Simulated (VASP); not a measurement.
# BaAlGeH (P3m1) in VASP: a series of runs

The runs below take BaAlGeH through single point, with LDA.

Everything below comes from runs of VASP 6.6.1. Logs are shortened: lines on timing, memory, paths and dates and some standing lists are left out, and cuts for length are marked.

## (1) The crystal as given

The structure is trigonal, space group P3m1 (No. 156). Conventional cell: a = 4.345 Å, b = 4.345 Å, c = 5.216 Å, α = 90.00°, β = 90.00°, γ = 120.00°. Ba (site symmetry 3m) is surrounded by 3 H at 2.60 Å. Al (site symmetry 3m) has 1 H at 1.73 Å as nearest neighbours. Ge (site symmetry 3m) has 3 Al at 2.55 Å as nearest neighbours. H (site symmetry 3m) is surrounded by 1 Al at 1.73 Å.

## (2) Single point, LDA

INCAR

```
PREC = Accurate ; ENCUT = 520
EDIFF = 1E-6 ; ISMEAR = 0
SIGMA = 0.05 ; LREAL = False
LASPH = True ; NELM = 100
ALGO = Fast ; ISIF = 2
LWAVE = False ; LCHARG = False
GGA = CA ; NBANDS = 22
```

KPOINTS

```
regular mesh
0
Gamma
  9 9 6
```

POSCAR

```
BaAlGeH
1.0
    4.3448392139      0.0000000000      0.0000000000
   -2.1724196070      3.7627411346      0.0000000000
    0.0000000000      0.0000000000      5.2160600000
Ba Al Ge H
1 1 1 1
Direct
    0.0000000000      0.0000000000      0.0000000000
    0.6666666667      0.3333333333      0.5395000000
    0.3333333333      0.6666666667      0.4551000000
    0.6666666667      0.3333333333      0.8703000000
```

Potentials or basis: VASP PAW LDA potentials, release 64 (Ba_sv, Al, Ge_d, H).

Command:

```sh
$ cat potpaw_LDA.64/Ba_sv/POTCAR potpaw_LDA.64/Al/POTCAR potpaw_LDA.64/Ge_d/POTCAR potpaw_LDA.64/H/POTCAR > POTCAR
$ mpirun -np 1 vasp_std > vasp.out
```

OUTCAR:

```text
PREC = Accurate
   ENCUT = 520
   EDIFF = 1E-6
   ISMEAR = 0
   LREAL = False
   LASPH = True
   NELM = 100
   ISIF = 2
   GGA = CA

 ion  position               nearest neighbor table
   1  0.000  0.000  0.000-   4 2.60   4 2.60   4 2.60   3 3.45   3 3.45   3 3.45   2 3.47   2 3.47
                             2 3.47   2 3.77   2 3.77   2 3.77   3 3.79   3 3.79   3 3.79
   2  0.667  0.333  0.539-   4 1.73   3 2.55   3 2.55   3 2.55   1 3.47   1 3.47   1 3.47   1 3.77
                             1 3.77   1 3.77
   3  0.333  0.667  0.455-   2 2.55   2 2.55   2 2.55   1 3.45   1 3.45   1 3.45   1 3.79   1 3.79
                             1 3.79
   4  0.667  0.333  0.870-   2 1.73   1 2.60   1 2.60   1 2.60

  LATTYP: Found a hexagonal cell.
 ALAT       =     4.3448392139
 C/A-ratio  =     1.2005185332

  Lattice vectors:

 A1 = (   4.3448392139,   0.0000000000,   0.0000000000)
 A2 = (  -2.1724196070,   3.7627411346,   0.0000000000)
 A3 = (   0.0000000000,   0.0000000000,   5.2160600000)

Analysis of symmetry for initial positions (statically):
=====================================================================
 Subroutine PRICEL returns:
 Original cell was already a primitive cell.

 Routine SETGRP: Setting up the symmetry group for a
 hexagonal supercell.

 Subroutine GETGRP returns: Found  6 space group operations
 (whereof  6 operations were pure point group operations)
 out of a pool of 24 trial point group operations.

The static configuration has the point symmetry C_3v.

Analysis of symmetry for dynamics (positions and initial velocities):
=====================================================================
 Subroutine PRICEL returns:
 Original cell was already a primitive cell.

 Routine SETGRP: Setting up the symmetry group for a
 hexagonal supercell.

 Subroutine GETGRP returns: Found  6 space group operations
 (whereof  6 operations were pure point group operations)
 out of a pool of 24 trial point group operations.

The dynamic configuration has the point symmetry C_3v.

 Subroutine INISYM returns: Found  6 space group operations
 (whereof  6 operations are pure point group operations),
 and found     1 'primitive' translations

----------------------------------------------------------------------------------------

                                     Primitive cell

  volume of cell :      85.2748

  direct lattice vectors                    reciprocal lattice vectors
     4.344839214  0.000000000  0.000000000     0.230158114  0.132881849  0.000000000
    -2.172419607  3.762741135  0.000000000     0.000000000  0.265763698  0.000000000
     0.000000000  0.000000000  5.216060000     0.000000000  0.000000000  0.191715586

  length of vectors
     4.344839214  4.344839214  5.216060000     0.265763698  0.265763698  0.191715586

  position of ions in fractional coordinates (direct lattice)
     0.000000000  0.000000000  0.000000000
     0.666666667  0.333333333  0.539500000
     0.333333333  0.666666667  0.455100000
     0.666666667  0.333333333  0.870300000

  ion indices of the primitive-cell ions
   primitive index   ion index
                 1           1
                 2           2
                 3           3
                 4           4

----------------------------------------------------------------------------------------

 KPOINTS: regular mesh

Automatic generation of k-mesh.
 Grid dimensions read from file:
 generate k-points for:    9    9    6

 Generating k-lattice:

  Cartesian coordinates                     Fractional coordinates (reciprocal lattice)
     0.025573124  0.014764650  0.000000000     0.111111111  0.000000000  0.000000000
     0.000000000  0.029529300  0.000000000     0.000000000  0.111111111  0.000000000
     0.000000000  0.000000000  0.031952598     0.000000000  0.000000000  0.166666667

  Length of vectors
     0.029529300  0.029529300  0.031952598

  Shift w.r.t. Gamma in fractional coordinates (k-lattice)
     0.000000000  0.000000000  0.000000000

 Subroutine IBZKPT returns following result:
 ===========================================

 Found     62 irreducible k-points:

 Following reciprocal coordinates:
            Coordinates               Weight
  0.000000  0.000000  0.000000      1.000000
  0.111111 -0.000000  0.000000      6.000000
  0.222222 -0.000000  0.000000      6.000000
  0.333333 -0.000000  0.000000      6.000000
  0.444444 -0.000000  0.000000      6.000000
  0.111111  0.111111  0.000000      6.000000
[... 16 lines left out ...]
  0.222222  0.111111  0.166667     12.000000
 -0.111111  0.333333  0.166667     12.000000
 [... further k-points ...]
   k-points           NKPTS =     62   k-points in BZ     NKDIM =     62   number of bands    NBANDS=     22
   number of dos      NEDOS =    301   number of ions     NIONS =      4
   total plane-waves  NPLWV =  40960
   dimension x,y,z NGX =    32 NGY =   32 NGZ =   40
   dimension x,y,z NGXF=    64 NGYF=   64 NGZF=   80
   ions per type =               1   1   1   1
   NGX,Y,Z   is equivalent  to a cutoff of  12.24, 12.24, 12.75 a.u.
   NGXF,Y,Z  is equivalent  to a cutoff of  24.49, 24.49, 25.50 a.u.
 SYSTEM =  unknown system
   PREC   = accura    normal or accurate (medium, high low for compatibility)
   ISTART =      0    job   : 0-new  1-cont  2-samecut
   ICHARG =      2    charge: 1-file 2-atom 10-const
   ISPIN  =      1    spin polarized calculation?
   LNONCOLLINEAR =      F non collinear calculations
   LSORBIT =      F    spin-orbit coupling
   LASPH  =      T    aspherical Exc in radial PAW
   ENCUT  =  520.0 eV  38.22 Ry    6.18 a.u.   8.08  8.08  9.70*2*pi/ulx,y,z
   NELM   =    100;   NELMIN=  2; NELMDL= -5     # of ELM steps
   EDIFF  = 0.1E-05   stopping-criterion for ELM
   LREAL  =      F    real-space projection
   EDIFFG = 0.1E-04   stopping-criterion for IOM
   NSW    =      0    number of steps for IOM
   IBRION =     -1    ionic relax: 0-MD 1-quasi-New 2-CG
   NFREE  =      0    steps in history (QN), initial steepest desc. (CG)
   ISIF   =      2    stress and relaxation
   ISYM   =      2    0-nonsym 1-usesym 2-fastsym
   POTIM  = 0.5000    time-step for ionic-motion
   TEBEG  =    0.0;   TEEND  =   0.0 temperature during run
   PSTRESS=    0.0 pullay stress
   NELECT =      28.0000    total number of electrons
   NUPDOWN=      -1.0000    fix difference up-down
   EMIN   =  10.00;   EMAX   =-10.00  energy-range for DOS
   EFERMI =   0.00;   METHOD = LEGACY
   ISMEAR =     0;   SIGMA  =   0.05  broadening in eV -4-tet -1-fermi 0-gaus
   EFERMI_NEDOS =   21; number of points for ismear=-14 and -15
   IALGO  =     68    algorithm
   IMIX   =      4    mixing-type and parameters
     AMIX     =   0.40;   BMIX     =  1.00
     AMIX_MAG =   1.60;   BMIX_MAG =  1.00
  volume/ion in A,a.u.               =      21.32       143.87
  Fermi-wavevector in a.u.,A,eV,Ry     =   1.129416  2.134287 17.355329  1.275581
  Thomas-Fermi vector in A             =   2.266109
   LORBIT       =      0    0 simple, 1 ext, 2 COOP (PROOUT), +10 PAW based schemes
   GGA     = CA    functional components
   LHFCALC =     F    Hartree Fock is set to
   AEXX    =    0.0000 exact exchange contribution
   IVDW    =     0    specifies the selected vdW correction
   LEPSILON=     F    determine dielectric tensor
   LRPA    =     F    only Hartree local field effects (RPA)
 non-spin polarized calculation
 RMM-DIIS sequential band-by-band and
 Gauss-broadening in eV      SIGMA  =   0.05
  energy-cutoff  :      520.00
  volume of cell :       85.27
 maximum number of plane-waves:      2312
   NGX = 17   NGY = 17   NGZ = 19

 number of electron      28.0000001 magnetization

 Free energy of the ion-electron system (eV)
  ---------------------------------------------------
  ext. energy  EPLUGINS =         0.00000000
  ---------------------------------------------------
  free energy    TOTEN  =       -17.40567931 eV

  energy without entropy =      -17.40567931  energy(sigma->0) =      -17.40567931

 E-fermi :   3.7729     XC(G=0):  -9.6631

 val. band max:        3.4419677792   @ k =   0.0000   0.0000   0.5000
 cond. band min:       4.1403518204   @ k =   0.4444  -0.0000   0.1667
 fundamental gap:      0.6983840412
 Fermi energy:         3.7729435571

 k-point     1 :       0.0000    0.0000    0.0000
  band No.  band energies     occupation
      1     -23.8452      2.00000
      2     -20.0358      2.00000
      3     -20.0358      2.00000
      4     -19.9958      2.00000
      5     -19.9958      2.00000
      6     -19.9928      2.00000
[... 14 lines left out ...]
     21       7.7707      0.00000
     22       7.8757      0.00000

 k-point     2 :       0.1111   -0.0000    0.0000
  band No.  band energies     occupation
      1     -23.8396      2.00000
      2     -20.0359      2.00000
      3     -20.0355      2.00000
      4     -19.9959      2.00000
      5     -19.9958      2.00000
      6     -19.9926      2.00000
[... 14 lines left out ...]
     21       8.2581      0.00000
     22       8.2690      0.00000

 k-point     3 :       0.2222   -0.0000    0.0000
  band No.  band energies     occupation
      1     -23.8254      2.00000
      2     -20.0359      2.00000
      3     -20.0346      2.00000
      4     -19.9963      2.00000
      5     -19.9959      2.00000
      6     -19.9921      2.00000
[... 14 lines left out ...]
     21       9.0174      0.00000
     22       9.4142      0.00000
[... 476 lines left out ...]
 k-point    23 :       0.2222    0.1111    0.1667
  band No.  band energies     occupation
      1     -23.8138      2.00000
      2     -20.0359      2.00000
      3     -20.0341      2.00000
      4     -19.9964      2.00000
      5     -19.9960      2.00000
      6     -19.9916      2.00000
[... 14 lines left out ...]
     21       9.4345      0.00000
     22      10.5010      0.00000

 k-point    24 :      -0.1111    0.3333    0.1667
  band No.  band energies     occupation
      1     -23.8138      2.00000
      2     -20.0359      2.00000
      3     -20.0341      2.00000
      4     -19.9964      2.00000
      5     -19.9960      2.00000
      6     -19.9916      2.00000
[... 14 lines left out ...]
     21      10.1683      0.00000
     22      29.7693      0.00000

 [... further k-points ...]

------------------------ aborting loop because EDIFF is reached ----------------------------------------

  FORCE on cell =-STRESS in cart. coord.  units (eV):
  Direction    XX          YY          ZZ          XY          YZ          ZX
  --------------------------------------------------------------------------------------
  -------------------------------------------------------------------------------------
  Total       -1.2502176     -1.2502176     -1.1363085      0.0000000     -0.0000000      0.0000000
  in kB      -23.4895963    -23.4895963    -21.3494270      0.0000000     -0.0000000      0.0000000
  external PRESSURE =     -22.7762066 kB  Pullay stress =       0.0000000 kB

 VOLUME and BASIS-vectors are now :
 -----------------------------------------------------------------------------
  energy-cutoff  :      520.00
  volume of cell :       85.27
      direct lattice vectors                 reciprocal lattice vectors
     4.344839214  0.000000000  0.000000000     0.230158114  0.132881849  0.000000000
    -2.172419607  3.762741135  0.000000000     0.000000000  0.265763698  0.000000000
     0.000000000  0.000000000  5.216060000     0.000000000  0.000000000  0.191715586

 POSITION                                       TOTAL-FORCE (eV/Angst)
 -----------------------------------------------------------------------------------
      0.00000      0.00000      0.00000        -0.000000      0.000000      0.013907
      2.17242      1.25425      2.81406         0.000000     -0.000000     -0.093780
     -0.00000      2.50849      2.37383        -0.000000     -0.000000     -0.028746
      2.17242      1.25425      4.53954        -0.000000      0.000000      0.108618
 -----------------------------------------------------------------------------------
    total drift:                                0.000000     -0.000001     -0.000393

  FREE ENERGIE OF THE ION-ELECTRON SYSTEM (eV)
  ---------------------------------------------------
  free  energy   TOTEN  =       -17.4056793129 eV

  energy  without entropy=      -17.4056793129  energy(sigma->0) =      -17.40567931
```

Wall time 2.9 min (1 thread of Intel Xeon Platinum 8259CL at 2.50GHz (Skylake/Cascade Lake), shared host); peak memory 0.27 GiB.

What came out:

```
Free energy            : -17.4057 eV
Pressure               : -2.3 GPa
Largest force          : 0.109 eV/Å
Band gap on the k mesh : 0.70 eV, indirect (least direct gap 1.20 eV)
```

Forces in eV/Å, atoms in the order of the input:
```
Ba   0.000  0.000  0.014
Al   0.000  0.000 -0.094
Ge   0.000  0.000 -0.029
H    0.000  0.000  0.109
```

Caveat: spin-orbit coupling is left out, which moves the levels of the heavy elements; an odd mesh through Γ misses points on the zone boundary, where band edges often lie.

## (3) Single point, LDA

INCAR

```
SYSTEM = BaAlGeH
ALGO = Normal ; EDIFF = 1E-6
ENCUT = 520 ; ISIF = 2
ISMEAR = 0 ; LASPH = .TRUE.
LCHARG = .TRUE. ; LELF = .TRUE.
LREAL = .FALSE. ; LVHAR = .TRUE.
LWAVE = .FALSE. ; NBANDS = 22
NELM = 100 ; PREC = Accurate
SIGMA = 0.05
```

KPOINTS

```
k-points
0
G
  9 9 6
  0 0 0
```

POSCAR is that of step 2.

Potentials or basis: VASP PAW LDA potentials, release 64 (Ba_sv, Al, Ge_d, H).

Command:

```sh
$ cat potpaw_LDA.64/Ba_sv/POTCAR potpaw_LDA.64/Al/POTCAR potpaw_LDA.64/Ge_d/POTCAR potpaw_LDA.64/H/POTCAR > POTCAR
$ mpirun -np 1 vasp_std > vasp.out
```

Wall time 61 s (1 thread of Intel Xeon Platinum 8259CL at 2.50GHz (Skylake/Cascade Lake), shared host); peak memory 0.26 GiB.

The run converged. Its results:

| Property | Result |
| --- | --- |
| Free energy | -17.4057 eV |
| Pressure | -2.3 GPa |
| Largest force | 0.108 eV/Å |
| Band gap on the k mesh | 0.70 eV, indirect (least direct gap 1.20 eV) |

Forces in eV/Å, atoms in the order of the input:
```
Ba   0.000  0.000  0.014
Al   0.000  0.000 -0.093
Ge   0.000  0.000 -0.029
H    0.000  0.000  0.108
```

Stress tensor (GPa, compression positive):
```
-2.34  0.00  0.00
 0.00 -2.34  0.00
 0.00  0.00 -2.13
```

Levels at points of the mesh, in eV from the valence-band top:
```csv
k point,band 12,band 13,band 14,band 15,band 16,band 17
"(0.00, 0.00, 0.00)",-0.79,-0.46,-0.46,1.06,3.28,3.28
"(0.00, 0.00, 0.50)",-0.07,-0.07,0.00,1.25,1.89,1.89
```

Caveat: spin-orbit coupling is left out, which moves the levels of the heavy elements; an odd mesh through Γ misses points on the zone boundary, where band edges often lie.
